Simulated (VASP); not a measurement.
# AlRh (Cmmm) in VASP: a series of runs, part 2 of 2

VASP 6.6.1. The steps go on from the part before.

### Step 4. Single point, PBEsol (strain +0.0525 x Voigt [0, 0, 0, 0, 1, 0])

INCAR reads:

```
  ALGO = Fast
  EDIFF = 1E-6
  ENCUT = 520
  GGA = PS
  ISIF = 2
  ISMEAR = 0
  LASPH = T
  LCHARG = T
  LELF = T
  LREAL = F
  LVHAR = T
  LWAVE = F
  NBANDS = 16
  NELM = 60
  PREC = Accurate
  SIGMA = 0.15
```

KPOINTS reads:

```
k-points
0
Gamma
  16 16 16
```

POSCAR reads:

```
AlRh
1.0
    2.9773224700      0.0000000000      0.0781547148
    0.0000000000      2.9773224700      0.0000000000
    0.0781547148      0.0000000000      2.9773224700
Al Rh
1 1
Direct
    0.0000000000      0.0000000000      0.0000000000
    0.5000000000      0.5000000000      0.5000000000
```

Potentials or basis: VASP PAW PBE potentials, release 64 (Al, Rh_pv).

Launch:

```
$ cat potpaw_PBE.64/Al/POTCAR potpaw_PBE.64/Rh_pv/POTCAR > POTCAR
$ mpirun -np 1 vasp_std > vasp.out
```

OUTCAR:

```text
EDIFF = 1E-6
   ENCUT = 520
   GGA = PS
   ISIF = 2
   ISMEAR = 0
   LASPH = T
   LREAL = F
   NELM = 60
   PREC = Accurate

 ion  position               nearest neighbor table
   1  0.000  0.000  0.000-   2 2.53   2 2.53   2 2.53   2 2.53   2 2.62   2 2.62   2 2.62   2 2.62

   2  0.500  0.500  0.500-   1 2.53   1 2.53   1 2.53   1 2.53   1 2.62   1 2.62   1 2.62   1 2.62

  LATTYP: Found a base centered orthorhombic cell.
 ALAT       =     4.1000423590
 B/A-ratio  =     1.0539152760
 C/A-ratio  =     0.7261687098

  Lattice vectors:

 A1 = (  -2.9773224700,   0.0000000000,  -0.0781547148)
 A2 = (   0.0781547148,   0.0000000000,   2.9773224700)
 A3 = (   0.0000000000,   2.9773224700,   0.0000000000)

Analysis of symmetry for initial positions (statically):
=====================================================================
 Subroutine PRICEL returns:
 Original cell was already a primitive cell.

 Routine SETGRP: Setting up the symmetry group for a
 base centered orthorhombic supercell.

 Subroutine GETGRP returns: Found  8 space group operations
 (whereof  8 operations were pure point group operations)
 out of a pool of  8 trial point group operations.
[... 159 lines left out ...]
  ext. energy  EPLUGINS =         0.00000000
  ---------------------------------------------------
  free energy    TOTEN  =       -14.38580540 eV

  energy without entropy =      -14.37979668  energy(sigma->0) =      -14.38280104

 E-fermi :  11.5891     XC(G=0): -12.7685

 val. band max:       11.5821217380   @ k =   0.5000   0.4375   0.1875
 cond. band min:      11.5933044380   @ k =  -0.4375   0.0625   0.3750
 fundamental gap:      0.0111827000
 Fermi energy:        11.5890735066

 k-point     1 :       0.0000    0.0000    0.0000
  band No.  band energies     occupation
      1     -35.1511      2.00000
      2     -35.1241      2.00000
      3     -35.0919      2.00000
      4       0.6967      2.00000
      5       6.5617      2.00000
      6       6.5856      2.00000
[... 433 lines left out ...]
      3     -35.1049      2.00000
      4       2.6909      2.00000
      5       6.5816      2.00000
      6       7.1489      2.00000
[... 8 lines left out ...]
     15      24.8822      0.00000
     16      25.6339      0.00000

 [... further k-points ...]
[... 5 lines left out ...]
  --------------------------------------------------------------------------------------
  -------------------------------------------------------------------------------------
  Total       -0.0725275     -0.0460493     -0.0725275      0.0000000      0.0000000     -1.0271741
  in kB       -4.4059012     -2.7974063     -4.4059012      0.0000000      0.0000000    -62.3988211
  external PRESSURE =      -3.8697362 kB  Pullay stress =       0.0000000 kB

 VOLUME and BASIS-vectors are now :
 -----------------------------------------------------------------------------
  energy-cutoff  :      520.00
  volume of cell :       26.37
      direct lattice vectors                 reciprocal lattice vectors
     2.977322470  0.000000000  0.078154715     0.336103848  0.000000000 -0.008822726
     0.000000000  2.977322470  0.000000000     0.000000000  0.335872251  0.000000000
     0.078154715  0.000000000  2.977322470    -0.008822726  0.000000000  0.336103848

 POSITION                                       TOTAL-FORCE (eV/Angst)
 -----------------------------------------------------------------------------------
      0.00000      0.00000      0.00000         0.000000      0.000000      0.000000
      1.52774      1.48866      1.52774        -0.000000      0.000000     -0.000000
 -----------------------------------------------------------------------------------
    total drift:                                0.000000     -0.000000     -0.000000

  FREE ENERGIE OF THE ION-ELECTRON SYSTEM (eV)
  ---------------------------------------------------
  free  energy   TOTEN  =       -14.3858054032 eV

  energy  without entropy=      -14.3797966753  energy(sigma->0) =      -14.38280104
```

OSZICAR:

```text
N       E                     dE             d eps       ncg     rms          rms(c)
DAV:   1     0.128703355570E+03    0.12870E+03   -0.10507E+04 21576   0.112E+03
DAV:   2    -0.128939917750E+02   -0.14160E+03   -0.13587E+03 24448   0.317E+02
DAV:   3    -0.150166861888E+02   -0.21227E+01   -0.21199E+01 25968   0.416E+01
DAV:   4    -0.150323287359E+02   -0.15643E-01   -0.15642E-01 25552   0.373E+00
DAV:   5    -0.150326018771E+02   -0.27314E-03   -0.27314E-03 26056   0.487E-01    0.110E+01
RMM:   6    -0.145246605503E+02    0.50794E+00   -0.20604E+00 22193   0.121E+01    0.255E+00
RMM:   7    -0.144065167695E+02    0.11814E+00   -0.18850E-01 22034   0.364E+00    0.204E+00
RMM:   8    -0.143862785365E+02    0.20238E-01   -0.15919E-02 21813   0.883E-01    0.268E-01
RMM:   9    -0.143858195032E+02    0.45903E-03   -0.13589E-03 23050   0.314E-01    0.123E-01
RMM:  10    -0.143858083935E+02    0.11110E-04   -0.18792E-04 25190   0.136E-01    0.285E-02
RMM:  11    -0.143858053303E+02    0.30632E-05   -0.47731E-05 26458   0.577E-02    0.318E-02
RMM:  12    -0.143858050217E+02    0.30858E-06   -0.11732E-05 25111   0.263E-02    0.253E-03
RMM:  13    -0.143858054032E+02   -0.38150E-06   -0.14271E-06 17410   0.839E-03
   1 F= -.14385805E+02 E0= -.14382801E+02  d E =-.600873E-02
```

stdout:

```text
POSCAR found type information on POSCAR AlRh
 POSCAR found :  2 types and       2 ions
 scaLAPACK will be used
 -----------------------------------------------------------------------------
|                                                                             |
|                                                                             |
|     You enforced a specific xc type in the INCAR file but a different       |
|     I HOPE YOU KNOW WHAT YOU ARE DOING!                                     |
|                                                                             |
 -----------------------------------------------------------------------------

 LDA part: xc-table for (Slater+PW92), standard interpolation
 POSCAR, INCAR and KPOINTS ok, starting setup
 FFT: planning ... GRIDC
 FFT: planning ... GRID_SOFT
 FFT: planning ... GRID
 WAVECAR not read
 entering main loop
```

It took 2.6 min on 1 thread of AMD EPYC 7R13 (Zen 3), shared host; peak memory 0.33 GiB.

What came out:

- Free energy: -14.3858 eV
- Pressure: -0.4 GPa
- Band gap on the k mesh: zero (bands 9 and 10 overlap by 2.44 eV)

Caveat: the cell differs from its parent crystal (strain +0.0525 x Voigt [0, 0, 0, 0, 1, 0]); the PAW data sets were made with another functional, which shifts forces and pressure a little.

### Step 5. Overview

```tsv
cell	further INCAR settings	gap on the mesh (eV)	pressure (GPa)
a = 2.979, b = 2.977 Å, angles 90.0, 93.4, 90.0°, 2 atoms	ALGO = Fast; EDIFF = 1e-07; NBANDS = 16	none	-0.2
a = 2.978, b = 2.977 Å, angles 90.0, 87.4, 90.0°, 2 atoms	ALGO = Fast; EDIFF = 1e-07; NBANDS = 16	none	-0.6
a = 2.978, b = 2.977 Å, angles 90.0, 87.0, 90.0°, 2 atoms	ALGO = Fast; EDIFF = 1e-06; NBANDS = 16	none	-0.4
```

Alike in all rows: task single point; level PBEsol; potentials or basis VASP PAW PBE potentials, release 64 (Al, Rh_pv); no spin polarisation; k mesh 16 × 16 × 16; cutoff (eV) 520; smearing gaussian 0.15 eV.

Caveats: the PAW data sets were made with another functional, which shifts forces and pressure a little.

Total energies depend on the potentials used, so only differences within one code and one set of settings carry meaning.
